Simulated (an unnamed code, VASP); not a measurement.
Two plane-wave programs on CaPb

```
Ca Pb
1.0
     3.56664    0.00000    0.00000
     0.00000    3.56664    0.00000
     0.00000    0.00000    4.62751
Ca Pb
1 1
Direct
  0.00000 0.00000 0.00000
  0.50000 0.50000 0.50000
```

Alike in both runs: task single point; functional PBEsol; k mesh 6 × 6 × 4; occupations gaussian, width 0.1 eV; no spin polarisation.

|  | VASP | unnamed code |
| --- | --- | --- |
| version | VASP 6.6.1 | unnamed code |
| potentials or method | VASP PAW PBE potentials, release 64 (Ca_sv, Pb_d), cutoff 500 eV | scalar-relativistic, plane waves, PAW |
| valence electrons in the cell | 24 | 24 |

```tsv
	VASP	unnamed code	unnamed code less VASP
gap on the k mesh at the Fermi level (eV)	none	none	-
pressure (GPa)	-0.9	-0.9	-0.01
traceless stress, the component that is largest in VASP (GPa)	0.80	0.80	-0.003
```

VASP's potentials were made for PBE, not for PBEsol. A gap of «none» marks a metal or a gap that the smearing closes.

Neither program's run includes spin-orbit coupling.

Run times:

|  | VASP | unnamed code |
| --- | --- | --- |
| wall time | not given | 1.6 s |
| run on | 1 core | 1 thread |
| processor | Intel Xeon 8259CL | Arm Neoverse V1 |
| launch command | `mpirun -np 1 vasp_std > vasp.out` | `dft run input.yaml --threads 1 --pin off --max-ram 2048MiB --backend cpu --events-out ev --progress --plain --runs-dir out` |

Each run was timed once on a shared host, so it is rough. A run may also have computed things that aren't shown. The unnamed code was a development build.
